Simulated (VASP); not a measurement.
CdS (Greenockite): single point with PBEsol

**The experiment to reproduce.**

“Isotope dependence of band-gap energy”, 2008, arxiv:0807.2152 quotes, for a bulk crystal of CdS: band gap 2.5809 ± 0.0002 eV.

The system is CdS (Greenockite).

```xyz
4
Lattice="4.1236 0.0000 0.0000 -2.0618 3.5712 0.0000 0.0000 0.0000 6.7126" Properties=species:S:1:pos:R:3 pbc="T T T"
Cd    2.0618    1.1904    3.3524
Cd    0.0000    2.3808   -0.0040
S     2.0618    1.1904    5.8775
S     0.0000    2.3808    2.5212
```

```
Program             : VASP 6.6.1
Task                : single point
Functional          : PBEsol
Potentials or basis : VASP PAW PBE potentials, release 64 (Cd, S)
Cutoff              : 520 eV
k mesh              : 7 × 7 × 4
Occupations         : fermi-dirac, width 0.05 eV
Spin                : no spin polarisation
```

```json
{"Pressure": "0.4 GPa", "Largest force": "0.007 eV/Å", "Band gap on the k mesh": "1.09 eV, direct"}
```

Forces on the atoms (eV/Å):
```
Cd   0.000  0.000 -0.007
Cd   0.000  0.000 -0.007
S    0.000  0.000  0.007
S    0.000  0.000  0.007
```

Levels at points of the mesh, in eV from the valence-band top:
```
           k point  band 14  band 15  band 16  band 17  band 18  band 19  band 20  band 21  band 22  band 23
(0.00, 0.00, 0.00)    -0.78    -0.78    -0.05     0.00     0.00     1.09     2.69     6.38     6.38     6.67
(0.00, 0.00, 0.50)    -2.54    -0.40    -0.40    -0.40    -0.40     2.76     2.76     6.07     6.07     6.74
```

Run time: 26 s on 1 thread of Intel(R) Xeon(R) 6975P-C (Granite Rapids), on a shared host, peak memory 0.23 GiB.

A measured gap of CdS is 2.5809 eV (quoted in “Isotope dependence of band-gap energy”, 2008, arxiv:0807.2152); the calculated 1.09 eV misses it by -1.49 eV. So large a miss can be the level of theory's own, or it may mean another phase, state or a wrong row. Spin-orbit coupling on Cd is left out. The value is that of PBEsol, without temperature or zero-point motion. Semilocal functionals fall short of measured gaps as a rule.

Caveat: the PAW data sets were made with another functional, which shifts forces and pressure a little.
